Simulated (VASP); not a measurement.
# SbAs: accuracy against cost in the PAW data sets and SCF threshold, part 2 of 2

Aim: find what the PAW data sets and SCF threshold change for SbAs, and what they cost. The series runs use LDA. The start is a computed cell from the Materials Project.

VASP 6.6.1, plane waves and PAW; the level of theory is named at each step.

Still holding for the runs below: Spin-orbit coupling is off here; with elements this heavy it splits and shifts levels by tenths of an eV or more.

So far. Step 7 (SCF threshold: EDIFF = 0.01): The series starts at -5.1105 eV an atom and -2.66 GPa, after 7 cycles in 12 s. Step 8 (SCF threshold: EDIFF = 0.001): Against the run before the energy moves by +1.21 meV an atom and the pressure by -0.05 GPa, after 9 cycles in 16 s.

### 9. SCF threshold: EDIFF = 1E-04

Level of this step: LDA; plane waves and PAW (Sb, As) (VASP).

File INCAR:

```
SYSTEM = SbAs
PREC = Accurate
ENCUT = 400
EDIFF = 1E-04
NELM = 100
ISMEAR = -1
SIGMA = 0.05
LREAL = .FALSE.
ALGO = Normal
GGA = CA
NBANDS = 11
LORBIT = 11
LWAVE = .FALSE.
LCHARG = .FALSE.
KPAR = 2
ISIF = 2
```

File POSCAR:

```
SbAs
1.0
    2.0327141219      1.1735880455      3.7165943000
   -2.0327141219      1.1735880455      3.7165943000
    0.0000000000     -2.3471760909      3.7165943000
Sb As
1 1
Direct
    0.2290984100      0.2290984100      0.2290984100
    0.7708995900      0.7708995900      0.7708995900
```

File KPOINTS:

```
Automatic mesh
0
Gamma
7 7 7
0 0 0
```

PAW data sets: Sb and As (PBE family, release 64).

Run with:

```console
> mpirun -np 2 vasp_std
```

Output:

```text
[... set-up lines as in an earlier step ...]
 entering main loop
       N       E                     dE             d eps       ncg     rms          rms(c)
[... 8 cycles as in an earlier step ...]
DAV:   9    -0.102195946449E+02    0.54587E-04   -0.61538E-04  1085   0.132E-01
   1 F= -.10219595E+02 E0= -.10218492E+02  d E =-.220601E-02
```

Elapsed: 17 s, on 2 MPI ranks of AMD EPYC 7R43, shared host; peak memory 0.25 GiB.

From OUTCAR (step 9):

```text
  Total       -0.7730443     -0.7730443     -1.1455568      0.0000000     -0.0000000      0.0000000
  in kB      -23.2823382    -23.2823382    -34.5015672      0.0000000     -0.0000000      0.0000000
  external PRESSURE =     -27.0220812 kB  Pullay stress =       0.0000000 kB

 POSITION                                       TOTAL-FORCE (eV/Angst)
 -----------------------------------------------------------------------------------
      0.00000      0.00000      2.55440         0.000000      0.000000      0.076753
      0.00000      0.00000      8.59536         0.000000     -0.000000     -0.076753
 -----------------------------------------------------------------------------------
    total drift:                                0.000000      0.000000      0.001764

  FREE ENERGIE OF THE ION-ELECTRON SYSTEM (eV)
  ---------------------------------------------------
  free  energy   TOTEN  =       -10.2195946449 eV

  energy  without entropy=      -10.2173886352  energy(sigma->0) =      -10.21849164

[... 2 parts as in an earlier step ...]

[... 1 further part left out ...]
[key lines of the parts left out:]
E-fermi :   5.8825
```

Against the run before the energy stays within 0.01 meV an atom; the pressure moves by +0.01 GPa, after 9 cycles in 17 s.

### 10. SCF threshold: EDIFF = 1E-05

INCAR: that of step 9 with these lines changed.

```diff
@@ -3,3 +3,3 @@
 ENCUT = 400
-EDIFF = 1E-04
+EDIFF = 1E-05
 NELM = 100
```

POSCAR is that of step 9.

KPOINTS is that of step 9.

Run with:

```console
> mpirun -np 2 vasp_std
```

Output:

```text
[... set-up lines as in an earlier step ...]
 entering main loop
       N       E                     dE             d eps       ncg     rms          rms(c)
[... 9 cycles as in an earlier step ...]
DAV:  10    -0.102195954308E+02   -0.78589E-06   -0.28716E-05  1037   0.338E-02
   1 F= -.10219595E+02 E0= -.10218491E+02  d E =-.220906E-02
```

Wall time 13 s (2 MPI ranks); peak memory 0.24 GiB.

From OUTCAR (step 10):

```text
  Total       -0.7678908     -0.7678908     -1.1413104      0.0000000     -0.0000000      0.0000000
  in kB      -23.1271259    -23.1271259    -34.3736753      0.0000000     -0.0000000      0.0000000
  external PRESSURE =     -26.8759757 kB  Pullay stress =       0.0000000 kB

 POSITION                                       TOTAL-FORCE (eV/Angst)
 -----------------------------------------------------------------------------------
      0.00000      0.00000      2.55440         0.000000      0.000000      0.076263
      0.00000      0.00000      8.59536         0.000000     -0.000000     -0.076263
 -----------------------------------------------------------------------------------
    total drift:                                0.000000      0.000000     -0.000037

  FREE ENERGIE OF THE ION-ELECTRON SYSTEM (eV)
  ---------------------------------------------------
  free  energy   TOTEN  =       -10.2195954308 eV

  energy  without entropy=      -10.2173863731  energy(sigma->0) =      -10.21849090

[... 2 parts as in an earlier step ...]

[... 1 further part left out ...]
[key lines of the parts left out:]
E-fermi :   5.8821
```

Against the run before the energy stays within 0.01 meV an atom; the pressure moves by +0.01 GPa, after 10 cycles in 13 s.

### 11. SCF threshold: EDIFF = 1E-06

INCAR: that of step 10 with these lines changed.

```diff
@@ -3,3 +3,3 @@
 ENCUT = 400
-EDIFF = 1E-05
+EDIFF = 1E-06
 NELM = 100
```

POSCAR is that of step 10.

KPOINTS is that of step 10.

Run with:

```console
> mpirun -np 2 vasp_std
```

Output:

```text
[... set-up lines as in an earlier step ...]
 entering main loop
       N       E                     dE             d eps       ncg     rms          rms(c)
[... 12 cycles as in an earlier step ...]
   1 F= -.10219596E+02 E0= -.10218491E+02  d E =-.221014E-02
```

Run time: 20 s. Hardware: 2 MPI ranks; peak memory 0.24 GiB; 38 s of CPU time.

OUTCAR, selected parts (step 11):

```text
[... 6 parts as in an earlier step ...]

[... 1 further part left out ...]
[key lines of the parts left out:]
E-fermi :   5.8821
```

Against the run before the energy stays within 0.01 meV an atom; the pressure moves by +0.02 GPa, after 12 cycles in 20 s.

### 12. SCF threshold: EDIFF = 1E-08

INCAR: that of step 11 with these lines changed.

```diff
@@ -3,3 +3,3 @@
 ENCUT = 400
-EDIFF = 1E-06
+EDIFF = 1E-08
 NELM = 100
```

POSCAR is that of step 11.

KPOINTS is that of step 11.

Run with:

```console
> mpirun -np 2 vasp_std
```

Output:

```text
[... set-up lines as in an earlier step ...]
 entering main loop
       N       E                     dE             d eps       ncg     rms          rms(c)
[... 11 cycles as in an earlier step ...]
DAV:  12    -0.102195956579E+02    0.52799E-07   -0.85971E-07  1046   0.518E-03    0.201E-03
DAV:  13    -0.102195956675E+02   -0.95797E-08   -0.67595E-08  1145   0.133E-03
   1 F= -.10219596E+02 E0= -.10218491E+02  d E =-.221006E-02
```

The job ended after 16 s (2 MPI ranks; peak memory 0.25 GiB; 30 s of CPU time).

Parts of OUTCAR (step 12):

```text
  Total       -0.7621593     -0.7621593     -1.1355229      0.0000000     -0.0000000      0.0000000
  in kB      -22.9545061    -22.9545061    -34.1993698      0.0000000     -0.0000000      0.0000000
  external PRESSURE =     -26.7027940 kB  Pullay stress =       0.0000000 kB

 POSITION                                       TOTAL-FORCE (eV/Angst)
 -----------------------------------------------------------------------------------
      0.00000      0.00000      2.55440         0.000000      0.000000      0.076003
      0.00000      0.00000      8.59536         0.000000     -0.000000     -0.076003
 -----------------------------------------------------------------------------------
    total drift:                                0.000000      0.000000      0.000164

  FREE ENERGIE OF THE ION-ELECTRON SYSTEM (eV)
  ---------------------------------------------------
  free  energy   TOTEN  =       -10.2195956675 eV

  energy  without entropy=      -10.2173856078  energy(sigma->0) =      -10.21849064

[... 2 parts as in an earlier step ...]

[... 1 further part left out ...]
[key lines of the parts left out:]
E-fermi :   5.8821
```

Against the run before the energy stays within 0.01 meV an atom and the pressure within 0.01 GPa, after 13 cycles in 16 s.

### 13. The SCF threshold series as a table

This step: convergence of LDA results with the threshold; plane waves and PAW (VASP 6.6.1).

No new run; the numbers come from the runs before.

Differences are taken from the run with EDIFF = 1E-08. Results of the series, by row:

```csv
setting,status,energy less the reference (meV/atom),pressure (GPa),largest force difference (meV/Å),gap (eV),SCF cycles,wall time (s)
EDIFF = 0.01,converged,-1.206,-2.661,13.12,0.091,7,12.2
EDIFF = 0.001,converged,0.00117,-2.709,0.71,0.0966,9,15.8
EDIFF = 1E-04,converged,-5.00e-4,-2.702,0.75,0.0967,9,16.6
EDIFF = 1E-05,converged,-1.30e-4,-2.688,0.26,0.0962,10,12.6
EDIFF = 1E-06,converged,3.00e-5,-2.669,0.068,0.0961,12,19.6
EDIFF = 1E-08,converged,0,-2.67,0,0.0961,13,16
```

### 14. Summary of results

```json
{"spread of the pressure over the PAW data sets": "0.445 GPa", "SCF threshold from which the energy stays within 10 meV/atom of the reference": "EDIFF = 0.01", "SCF threshold from which the energy stays within 1 meV/atom of the reference": "EDIFF = 0.001", "SCF threshold from which the pressure stays within 0.2 GPa of the reference": "EDIFF = 0.01", "spread of the pressure over the SCF threshold": "0.0485 GPa", "spread of the energy over the SCF threshold": "1.21 meV/atom"}
```

In words: The choice of data set moves the pressure between -3.11 GPa (gw 64: Sb_d_GW As_GW) and -2.67 GPa (minimal 64: Sb As); all ran at 400 eV. The gap moves by up to 0.01 eV. From EDIFF = 0.001 on, the energy stays within 1 meV an atom of the reference, at 99 % of its time. The pressure holds within 0.2 GPa from EDIFF = 0.01 on. The loosest stop saves 6 of 13 cycles and costs -1.2 meV an atom, +0.01 GPa, 13.1 meV/Å in forces. Data sets differ in their zero of energy, so energies are not compared.

[Lines on the potential files, build, host, timing and source positions are cut from VASP's logs without a mark.]

[Logs are printed without paths, hosts, clocks, repeated set-up lines and the standing remarks that a program may print on its own settings, such as how far it seeks lower states.]

[Hosts, paths, dates, database ids (printed as entryN), source tags and the programs' standing remarks are cut or masked in the printed files.]

[A measured line is paired with the nearest computed mode of its activity, which favours agreement.]

[In band tables of VASP the shares of atoms and orbitals are scaled to a sum of 1 inside the atoms' spheres.]
